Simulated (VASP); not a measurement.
# NbRu (P4/mmm) in VASP: a series of runs

The runs below take NbRu through single point, with PBEsol.

All numbers are computed with VASP 6.6.1; they aren't measurements. Logs are shortened: lines on timing, memory, paths and dates and some standing lists are left out, and cuts for length are marked.

**1. The cell of the first run**

It takes space group P4/mmm (No. 123, tetragonal). The conventional cell has a = 3.007 Å, b = 3.007 Å, c = 3.186 Å, α = 90.00°, β = 90.00°, γ = 90.00°. Nb (site symmetry 4/mmm) has 8 Ru at 2.66 Å and 4 Nb at 3.01 Å as nearest neighbours. Ru (site symmetry 4/mmm) has 8 Nb at 2.66 Å and 4 Ru at 3.01 Å as nearest neighbours.

**2. Single point, PBEsol (strained and moved within the space group)**

Contents of INCAR:

```
ALGO = Fast
EDIFF = 1E-6
ENCUT = 520
GGA = PS
ISIF = 2
ISMEAR = 0
LASPH = True
LCHARG = False
LREAL = False
LWAVE = False
NBANDS = 20
NELM = 100
PREC = Accurate
SIGMA = 0.1
```

Contents of KPOINTS:

```
k-points
0
Gamma
  14 14 12
```

Contents of POSCAR:

```
NbRu
1.0
    3.0075000000      0.0000000000      0.0000000000
    0.0000000000      3.0075000000      0.0000000000
    0.0000000000      0.0000000000      3.1856500000
Nb Ru
1 1
Direct
    0.0000000000      0.0000000000      0.0000000000
    0.5000000000      0.5000000000      0.5000000000
```

Potentials or basis: VASP PAW PBE potentials, release 64 (Nb_sv, Ru_pv).

The run is started by

```bash
> cat potpaw_PBE.64/Nb_sv/POTCAR potpaw_PBE.64/Ru_pv/POTCAR > POTCAR
> mpirun -np 1 vasp_std > vasp.out
```

OUTCAR:

```text
EDIFF = 1E-6
   ENCUT = 520
   GGA = PS
   ISIF = 2
   ISMEAR = 0
   LASPH = True
   LREAL = False
   NELM = 100
   PREC = Accurate

 ion  position               nearest neighbor table
   1  0.000  0.000  0.000-   2 2.66   2 2.66   2 2.66   2 2.66   2 2.66   2 2.66   2 2.66   2 2.66

   2  0.500  0.500  0.500-   1 2.66   1 2.66   1 2.66   1 2.66   1 2.66   1 2.66   1 2.66   1 2.66

  LATTYP: Found a simple tetragonal cell.
 ALAT       =     3.0075000000
 C/A-ratio  =     1.0592352452

  Lattice vectors:

 A1 = (   3.0075000000,   0.0000000000,   0.0000000000)
 A2 = (   0.0000000000,   3.0075000000,   0.0000000000)
 A3 = (   0.0000000000,   0.0000000000,   3.1856500000)

Analysis of symmetry for initial positions (statically):
=====================================================================
 Subroutine PRICEL returns:
 Original cell was already a primitive cell.

 Routine SETGRP: Setting up the symmetry group for a
 simple tetragonal supercell.

 Subroutine GETGRP returns: Found 16 space group operations
 (whereof 16 operations were pure point group operations)
 out of a pool of 16 trial point group operations.

The static configuration has the point symmetry D_4h.

Analysis of symmetry for dynamics (positions and initial velocities):
=====================================================================
 Subroutine PRICEL returns:
 Original cell was already a primitive cell.

 Routine SETGRP: Setting up the symmetry group for a
 simple tetragonal supercell.

 Subroutine GETGRP returns: Found 16 space group operations
 (whereof 16 operations were pure point group operations)
 out of a pool of 16 trial point group operations.

The dynamic configuration has the point symmetry D_4h.

 Subroutine INISYM returns: Found 16 space group operations
 (whereof 16 operations are pure point group operations),
 and found     1 'primitive' translations

----------------------------------------------------------------------------------------

                                     Primitive cell

  volume of cell :      28.8144

  direct lattice vectors                    reciprocal lattice vectors
     3.007500000  0.000000000  0.000000000     0.332502078  0.000000000  0.000000000
     0.000000000  3.007500000  0.000000000     0.000000000  0.332502078  0.000000000
     0.000000000  0.000000000  3.185650000     0.000000000  0.000000000  0.313907680

  length of vectors
     3.007500000  3.007500000  3.185650000     0.332502078  0.332502078  0.313907680

  position of ions in fractional coordinates (direct lattice)
     0.000000000  0.000000000  0.000000000
     0.500000000  0.500000000  0.500000000

  ion indices of the primitive-cell ions
   primitive index   ion index
                 1           1
                 2           2

----------------------------------------------------------------------------------------

 KPOINTS: k-points

Automatic generation of k-mesh.
 Grid dimensions read from file:
 generate k-points for:   14   14   12

 Generating k-lattice:

  Cartesian coordinates                     Fractional coordinates (reciprocal lattice)
     0.023750148  0.000000000  0.000000000     0.071428571  0.000000000  0.000000000
     0.000000000  0.023750148  0.000000000     0.000000000  0.071428571  0.000000000
     0.000000000  0.000000000  0.026158973     0.000000000  0.000000000  0.083333333

  Length of vectors
     0.023750148  0.023750148  0.026158973

  Shift w.r.t. Gamma in fractional coordinates (k-lattice)
     0.000000000  0.000000000  0.000000000

 Subroutine IBZKPT returns following result:
 ===========================================

 Found    252 irreducible k-points:

 Following reciprocal coordinates:
            Coordinates               Weight
  0.000000  0.000000  0.000000      1.000000
  0.071429  0.000000  0.000000      4.000000
  0.142857  0.000000  0.000000      4.000000
  0.214286  0.000000  0.000000      4.000000
  0.285714  0.000000  0.000000      4.000000
  0.357143  0.000000  0.000000      4.000000
[... 16 lines left out ...]
  0.285714  0.214286  0.000000      8.000000
  0.357143  0.214286  0.000000      8.000000
 [... further k-points ...]
   k-points           NKPTS =    252   k-points in BZ     NKDIM =    252   number of bands    NBANDS=     20
   number of dos      NEDOS =    301   number of ions     NIONS =      2
   total plane-waves  NPLWV =  13824
   dimension x,y,z NGX =    24 NGY =   24 NGZ =   24
   dimension x,y,z NGXF=    48 NGYF=   48 NGZF=   48
   ions per type =               1   1
   NGX,Y,Z   is equivalent  to a cutoff of  13.27, 13.27, 12.52 a.u.
   NGXF,Y,Z  is equivalent  to a cutoff of  26.53, 26.53, 25.05 a.u.
 SYSTEM =  unknown system
   PREC   = accura    normal or accurate (medium, high low for compatibility)
   ISTART =      0    job   : 0-new  1-cont  2-samecut
   ICHARG =      2    charge: 1-file 2-atom 10-const
   ISPIN  =      1    spin polarized calculation?
   LNONCOLLINEAR =      F non collinear calculations
   LSORBIT =      F    spin-orbit coupling
   LASPH  =      T    aspherical Exc in radial PAW
   ENCUT  =  520.0 eV  38.22 Ry    6.18 a.u.   5.59  5.59  5.92*2*pi/ulx,y,z
   NELM   =    100;   NELMIN=  2; NELMDL= -5     # of ELM steps
   EDIFF  = 0.1E-05   stopping-criterion for ELM
   LREAL  =      F    real-space projection
   EDIFFG = 0.1E-04   stopping-criterion for IOM
   NSW    =      0    number of steps for IOM
   IBRION =     -1    ionic relax: 0-MD 1-quasi-New 2-CG
   NFREE  =      0    steps in history (QN), initial steepest desc. (CG)
   ISIF   =      2    stress and relaxation
   ISYM   =      2    0-nonsym 1-usesym 2-fastsym
   POTIM  = 0.5000    time-step for ionic-motion
   TEBEG  =    0.0;   TEEND  =   0.0 temperature during run
   PSTRESS=    0.0 pullay stress
   NELECT =      27.0000    total number of electrons
   NUPDOWN=      -1.0000    fix difference up-down
   EMIN   =  10.00;   EMAX   =-10.00  energy-range for DOS
   EFERMI =   0.00;   METHOD = LEGACY
   ISMEAR =     0;   SIGMA  =   0.10  broadening in eV -4-tet -1-fermi 0-gaus
   EFERMI_NEDOS =   21; number of points for ismear=-14 and -15
   IALGO  =     68    algorithm
   IMIX   =      4    mixing-type and parameters
     AMIX     =   0.40;   BMIX     =  1.00
     AMIX_MAG =   1.60;   BMIX_MAG =  1.00
  volume/ion in A,a.u.               =      14.41        97.22
  Fermi-wavevector in a.u.,A,eV,Ry     =   1.601989  3.027321 34.917585  2.566370
  Thomas-Fermi vector in A             =   2.698881
   LORBIT       =      0    0 simple, 1 ext, 2 COOP (PROOUT), +10 PAW based schemes
   GGA     = PS    functional components
   LHFCALC =     F    Hartree Fock is set to
   AEXX    =    0.0000 exact exchange contribution
   IVDW    =     0    specifies the selected vdW correction
   LEPSILON=     F    determine dielectric tensor
   LRPA    =     F    only Hartree local field effects (RPA)
 non-spin polarized calculation
 RMM-DIIS sequential band-by-band and
 Gauss-broadening in eV      SIGMA  =   0.10
  energy-cutoff  :      520.00
  volume of cell :       28.81
 maximum number of plane-waves:       804
 NGX is ok and might be reduce to    24
   NGX = 11   NGY = 11   NGZ = 11

 number of electron      27.0000000 magnetization

 Free energy of the ion-electron system (eV)
  ---------------------------------------------------
  ext. energy  EPLUGINS =         0.00000000
  ---------------------------------------------------
  free energy    TOTEN  =       -21.32769855 eV

  energy without entropy =      -21.31565703  energy(sigma->0) =      -21.32167779

 E-fermi :  14.0316     XC(G=0): -13.8810

 val. band max:       14.0294719228   @ k =   0.2857   0.1429   0.4167
 cond. band min:      14.0477981630   @ k =   0.1429   0.1429   0.2500
 fundamental gap:      0.0183262402
 Fermi energy:        14.0315801159

 k-point     1 :       0.0000    0.0000    0.0000
  band No.  band energies     occupation
      1     -41.2950      2.00000
      2     -29.1313      2.00000
      3     -29.0981      2.00000
      4     -29.0981      2.00000
      5     -17.2227      2.00000
      6     -17.1026      2.00000
[... 12 lines left out ...]
     19      22.1685      0.00000
     20      23.7026      0.00000

 k-point     2 :       0.0714    0.0000    0.0000
  band No.  band energies     occupation
      1     -41.2924      2.00000
      2     -29.1297      2.00000
      3     -29.1062      2.00000
      4     -29.0968      2.00000
      5     -17.2226      2.00000
      6     -17.1382      2.00000
[... 12 lines left out ...]
     19      22.7654      0.00000
     20      23.4879      0.00000

 k-point     3 :       0.1429    0.0000    0.0000
  band No.  band energies     occupation
      1     -41.2852      2.00000
      2     -29.1289      2.00000
      3     -29.1252      2.00000
      4     -29.0930      2.00000
      5     -17.2371      2.00000
      6     -17.2223      2.00000
[... 12 lines left out ...]
     19      22.4579      0.00000
     20      24.1001      0.00000

 k-point     4 :       0.2143    0.0000    0.0000
  band No.  band energies     occupation
      1     -41.2748      2.00000
      2     -29.1614      2.00000
      3     -29.1187      2.00000
      4     -29.0876      2.00000
      5     -17.3774      2.00000
      6     -17.2219      2.00000
[... 12 lines left out ...]
     19      21.3498      0.00000
     20      25.7237      0.00000

 k-point     5 :       0.2857    0.0000    0.0000
  band No.  band energies     occupation
      1     -41.2633      2.00000
      2     -29.1972      2.00000
      3     -29.1116      2.00000
      4     -29.0815      2.00000
      5     -17.5300      2.00000
      6     -17.2215      2.00000
[... 12 lines left out ...]
     19      20.3113      0.00000
     20      26.7736      0.00000
[... 353 lines left out ...]
      6     -17.2063      2.00000
[... 12 lines left out ...]
     19      19.3785      0.00000
     20      24.3564      0.00000

 k-point    22 :       0.2143    0.2143    0.0000
  band No.  band energies     occupation
      1     -41.2521      2.00000
      2     -29.1712      2.00000
      3     -29.1467      2.00000
      4     -29.1080      2.00000
      5     -17.3818      2.00000
      6     -17.3128      2.00000
[... 12 lines left out ...]
     19      22.6361      0.00000
     20      25.0557      0.00000

 k-point    23 :       0.2857    0.2143    0.0000
  band No.  band energies     occupation
      1     -41.2390      2.00000
      2     -29.2027      2.00000
      3     -29.1543      2.00000
      4     -29.1019      2.00000
      5     -17.4939      2.00000
      6     -17.3231      2.00000
[... 12 lines left out ...]
     19      21.7145      0.00000
     20      25.7786      0.00000

 k-point    24 :       0.3571    0.2143    0.0000
  band No.  band energies     occupation
      1     -41.2272      2.00000
      2     -29.2368      2.00000
      3     -29.1553      2.00000
      4     -29.0963      2.00000
      5     -17.6124      2.00000
      6     -17.3124      2.00000
[... 12 lines left out ...]
     19      20.5650      0.00000
     20      26.5784      0.00000

 [... further k-points ...]

------------------------ aborting loop because EDIFF is reached ----------------------------------------

  FORCE on cell =-STRESS in cart. coord.  units (eV):
  Direction    XX          YY          ZZ          XY          YZ          ZX
  --------------------------------------------------------------------------------------
  -------------------------------------------------------------------------------------
  Total        3.4302673      3.4302673      4.3656263      0.0000000      0.0000000      0.0000000
  in kB      190.7344825    190.7344825    242.7436138      0.0000000      0.0000000      0.0000000
  external PRESSURE =     208.0708596 kB  Pullay stress =       0.0000000 kB

 VOLUME and BASIS-vectors are now :
 -----------------------------------------------------------------------------
  energy-cutoff  :      520.00
  volume of cell :       28.81
      direct lattice vectors                 reciprocal lattice vectors
     3.007500000  0.000000000  0.000000000     0.332502078  0.000000000  0.000000000
     0.000000000  3.007500000  0.000000000     0.000000000  0.332502078  0.000000000
     0.000000000  0.000000000  3.185650000     0.000000000  0.000000000  0.313907680

 POSITION                                       TOTAL-FORCE (eV/Angst)
 -----------------------------------------------------------------------------------
      0.00000      0.00000      0.00000         0.000000      0.000000      0.000000
      1.50375      1.50375      1.59282         0.000000      0.000000      0.000000
 -----------------------------------------------------------------------------------
    total drift:                                0.000000      0.000000     -0.000000

  FREE ENERGIE OF THE ION-ELECTRON SYSTEM (eV)
  ---------------------------------------------------
  free  energy   TOTEN  =       -21.3276985501 eV

  energy  without entropy=      -21.3156570261  energy(sigma->0) =      -21.32167779
```

Wall time 2.4 min (1 thread of AMD EPYC 9R14 (Zen 4), shared host); peak memory 0.22 GiB.

What came out:

```
Free energy            : -21.3277 eV
Pressure               : 20.8 GPa
Band gap on the k mesh : none (metal or under the smearing width)
```

Caveat: so large a pressure means that the cell lies far from this level's equilibrium, or that cutoff or potentials fall short; the potentials were made for another functional, which shifts forces and pressure.

[end of part 1 of 2]
